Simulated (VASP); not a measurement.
# EuAgSeF (P4/nmm) in VASP: notebook, part 2 of 2

VASP 6.6.1. The steps go on from the part before.

### 3 Single point, RPBE, collinear spin, ferromagnetic start

File run.py:

```python
from ase.calculators.vasp import Vasp
from ase.dft.bandgap import bandgap
from ase.io import read

atoms = read('EuAgSeF.cif')
atoms.set_initial_magnetic_moments([7.0, 7.0, 0.0, 0.0, 0.0, 0.0, 0.0, 0.0])
calc = Vasp(
    directory='calc',
    xc='rpbe',
    pp='PBE',
    setups={'base': 'minimal'},
    prec='Accurate',
    encut=520,
    ediff=1e-06,
    ismear=0,
    sigma=0.02,
    lreal=False,
    lasph=True,
    nelm=150,
    algo='Normal',
    isif=2,
    lwave=False,
    lcharg=False,
    ispin=2,
    lorbit=11,
    lmaxmix=6,
    kpts=[7, 7, 3],
    gamma=True,
)
atoms.calc = calc

print('energy (eV):', atoms.get_potential_energy())
print('free energy (eV):', atoms.get_potential_energy(force_consistent=True))
print('forces (eV/A):')
print(atoms.get_forces())
print('stress (eV/A^3, Voigt):', atoms.get_stress())
print('Fermi level (eV):', calc.get_fermi_level())
print('moment (muB):', atoms.get_magnetic_moment())
print('site moments (muB):', atoms.get_magnetic_moments())
gap, top, bottom = bandgap(calc)
print('band gap (eV):', gap, 'from (spin, k, band)', top, 'to', bottom)
```

File EuAgSeF.cif:

```cif
data_EuAgSeF
_cell_length_a 4.15427000
_cell_length_b 4.15427000
_cell_length_c 9.21830000
_cell_angle_alpha 90.00000000
_cell_angle_beta 90.00000000
_cell_angle_gamma 90.00000000
_space_group_name_H-M_alt 'P1'
_space_group_name_Hall 'P 1'
_space_group_IT_number 1
loop_
_space_group_symop_operation_xyz
'x,y,z'
loop_
_atom_site_label
_atom_site_type_symbol
_atom_site_symmetry_multiplicity
_atom_site_Wyckoff_symbol
_atom_site_fract_x
_atom_site_fract_y
_atom_site_fract_z
_atom_site_occupancy
Eu1 Eu 1 a 0.0000000000 0.5000000000 0.6524200000 1
Eu2 Eu 1 a 0.5000000000 0.0000000000 0.3475800000 1
Ag1 Ag 1 a 0.5000000000 0.5000000000 0.0000000000 1
Ag2 Ag 1 a 0.0000000000 0.0000000000 0.0000000000 1
Se1 Se 1 a 0.5000000000 0.0000000000 0.8032000000 1
Se2 Se 1 a 0.0000000000 0.5000000000 0.1968000000 1
F1 F 1 a 0.5000000000 0.5000000000 0.5000000000 1
F2 F 1 a 0.0000000000 0.0000000000 0.5000000000 1
```

Potentials or basis: VASP PAW PBE potentials, release 64 (Eu, Ag, Se, F).

Launch:

```bash
$ python run.py
```

Standard output:

```text
energy (eV): -51.89850181
free energy (eV): -51.899047
forces (eV/A):
[[ 0.          0.          0.46845855]
 [-0.          0.         -0.46845855]
 [-0.         -0.          0.        ]
 [ 0.          0.          0.        ]
 [ 0.          0.         -0.52903486]
 [ 0.         -0.          0.52903486]
 [-0.         -0.          0.        ]
 [ 0.          0.          0.        ]]
stress (eV/A^3, Voigt): [-0.02574096 -0.02574096 -0.02939145 -0.          0.         -0.        ]
Fermi level (eV): 5.71434668
moment (muB): 13.9721127
site moments (muB): [ 6.625  6.625  0.008  0.008 -0.012 -0.012 -0.013 -0.013]
band gap (eV): 0.0 from (spin, k, band) (None, None, None) to (None, None, None)
```

OUTCAR:

```text
ENCUT = 520.000000
   EDIFF = 1.00e-06
   GGA = RP
   PREC = Accurate
   ISIF = 2
   ISMEAR = 0
   ISPIN = 2
   LORBIT = 11
   NELM = 150
   LASPH = .TRUE.
   LREAL = .FALSE.

 ion  position               nearest neighbor table
   1  0.000  0.500  0.652-   7 2.51   8 2.51   8 2.51   7 2.51
   2  0.500  0.000  0.348-   7 2.51   8 2.51   7 2.51   8 2.51
   3  0.500  0.500  0.000-   5 2.76   6 2.76   5 2.76   6 2.76   4 2.94   4 2.94   4 2.94   4 2.94

   4  0.000  0.000  0.000-   5 2.76   6 2.76   6 2.76   5 2.76   3 2.94   3 2.94   3 2.94   3 2.94

   5  0.500  0.000  0.803-   3 2.76   4 2.76   3 2.76   4 2.76
   6  0.000  0.500  0.197-   3 2.76   4 2.76   4 2.76   3 2.76
   7  0.500  0.500  0.500-   1 2.51   2 2.51   2 2.51   1 2.51
   8  0.000  0.000  0.500-   1 2.51   2 2.51   1 2.51   2 2.51

[... 2470 lines left out ...]
  in kB       41.2415672     41.2415672     47.0902921      0.0000000      0.0000000     -0.0000000
  external PRESSURE =      43.1911422 kB  Pullay stress =       0.0000000 kB

 VOLUME and BASIS-vectors are now :
 -----------------------------------------------------------------------------
  energy-cutoff  :      520.00
  volume of cell :      159.09
      direct lattice vectors                 reciprocal lattice vectors
     4.154270000  0.000000000  0.000000000     0.240716179  0.000000000  0.000000000
     0.000000000  4.154270000  0.000000000     0.000000000  0.240716179  0.000000000
     0.000000000  0.000000000  9.218300000     0.000000000  0.000000000  0.108479872

 POSITION                                       TOTAL-FORCE (eV/Angst)
 -----------------------------------------------------------------------------------
      0.00000      2.07714      6.01420         0.000000      0.000000      0.468459
      2.07714      0.00000      3.20410        -0.000000      0.000000     -0.468459
      2.07714      2.07714      0.00000        -0.000000     -0.000000      0.000000
      0.00000      0.00000      0.00000         0.000000      0.000000      0.000000
      2.07714      0.00000      7.40414         0.000000      0.000000     -0.529035
      0.00000      2.07714      1.81416         0.000000     -0.000000      0.529035
      2.07714      2.07714      4.60915        -0.000000     -0.000000      0.000000
      0.00000      0.00000      4.60915         0.000000      0.000000      0.000000
 -----------------------------------------------------------------------------------
    total drift:                                0.000000     -0.000000      0.000000

  FREE ENERGIE OF THE ION-ELECTRON SYSTEM (eV)
  ---------------------------------------------------
  free  energy   TOTEN  =       -51.8990470047 eV

  energy  without entropy=      -51.8979566187  energy(sigma->0) =      -51.89850181

 total charge

# of ion       s       p       d       f       tot
--------------------------------------------------
    1        2.023   5.799   0.222   6.757  14.802
    2        2.023   5.799   0.222   6.757  14.802
    3        0.332   0.275   9.248   0.000   9.855
    4        0.332   0.275   9.248   0.000   9.855
    5        1.441   2.384   0.029   0.000   3.854
    6        1.441   2.384   0.029   0.000   3.854
    7        1.740   4.380   0.000   0.000   6.120
    8        1.740   4.380   0.000   0.000   6.120
--------------------------------------------------
tot         11.074  25.676  18.998  13.514  69.262

 magnetization (x)

# of ion       s       p       d       f       tot
--------------------------------------------------
    1       -0.017  -0.124   0.044   6.721   6.625
    2       -0.017  -0.124   0.044   6.721   6.625
    3        0.008   0.002  -0.002   0.000   0.008
    4        0.008   0.002  -0.002   0.000   0.008
    5        0.003  -0.019   0.003   0.000  -0.012
    6        0.003  -0.019   0.003   0.000  -0.012
    7       -0.000  -0.013   0.000   0.000  -0.013
    8       -0.000  -0.013   0.000   0.000  -0.013
--------------------------------------------------
tot         -0.010  -0.308   0.090  13.441  13.213
```

INCAR:

```text
ENCUT = 520.000000
SIGMA = 0.020000
EDIFF = 1.00e-06
ALGO = Normal
GGA = RP
PREC = Accurate
ISIF = 2
ISMEAR = 0
ISPIN = 2
LMAXMIX = 6
LORBIT = 11
NELM = 150
LASPH = .TRUE.
LCHARG = .FALSE.
LWAVE = .FALSE.
LREAL = .FALSE.
MAGMOM = 2*7.0000 6*0.0000
```

Run time: 5.7 min. Hardware: 1 thread of Intel Xeon Platinum 8559C (Emerald Rapids), shared host; peak memory 0.5 GiB.

Results:

```
Free energy                                           : -51.8990 eV
Pressure                                              : 4.3 GPa
Largest force                                         : 0.529 eV/Å
Band gap on the k mesh                                : none (metal or under the smearing width)
Net moment                                            : 13.97 μB per cell
Site moments                                          : Eu +6.62; Ag +0.01; Se -0.01; F -0.01 μB
Valence electrons inside the program's atomic spheres : Eu 14.80; Ag 9.86; Se 3.85; F 6.12
```

Forces on the atoms (eV/Å):
```
Eu   0.000  0.000  0.468
Eu   0.000  0.000 -0.468
Ag   0.000  0.000  0.000
Ag   0.000  0.000  0.000
Se   0.000  0.000 -0.529
Se   0.000  0.000  0.529
F    0.000  0.000  0.000
F    0.000  0.000  0.000
```

Levels at points of the mesh, in eV from the Fermi level:
Spin up:
| k point | band 44 | band 45 | band 46 | band 47 | band 48 | band 49 | band 50 | band 51 | band 52 | band 53 |
| --- | --- | --- | --- | --- | --- | --- | --- | --- | --- | --- |
| (0.00, 0.00, 0.00) | -0.11 | -0.09 | -0.08 | -0.08 | -0.03 | -0.03 | 1.19 | 1.32 | 1.99 | 2.87 |
Spin down:
```
           k point  band 32  band 33  band 34  band 35  band 36  band 37
(0.00, 0.00, 0.00)    -2.74    -1.69    -1.69    -0.43     1.54     1.75
```

Caveat: the PAW data sets were made with another functional, which shifts forces and pressure a little; spin-orbit coupling is left out, which moves the levels of the heavy elements; without U or exact exchange the f levels are misplaced, which can close gaps and shift moments and volumes. The state reached can hang on the start; a lower one may exist.

### 4 The reference run

An earlier run on the cell as given: functional PBE; potentials or basis VASP PAW PBE potentials, release 64 (Eu, Ag, Se, F); cutoff 520 eV; k mesh 7 × 7 × 3; occupations fermi-dirac, width 0.05 eV; collinear spin, ferromagnetic start; starting moments [7.0, 7.0, 0.0, 0.0, 0.0, 0.0, 0.0, 0.0] μB.

- Pressure: 1.3 GPa
- Largest force: 0.491 eV/Å
- Band gap on the k mesh: none (metal or under the smearing width)
- Net moment: 13.91 μB per cell
- Site moments: Eu +6.61; Ag +0.01; Se -0.01; F -0.01 μB
- Valence electrons inside the program's atomic spheres: Eu 14.76; Ag 9.85; Se 3.84; F 6.10
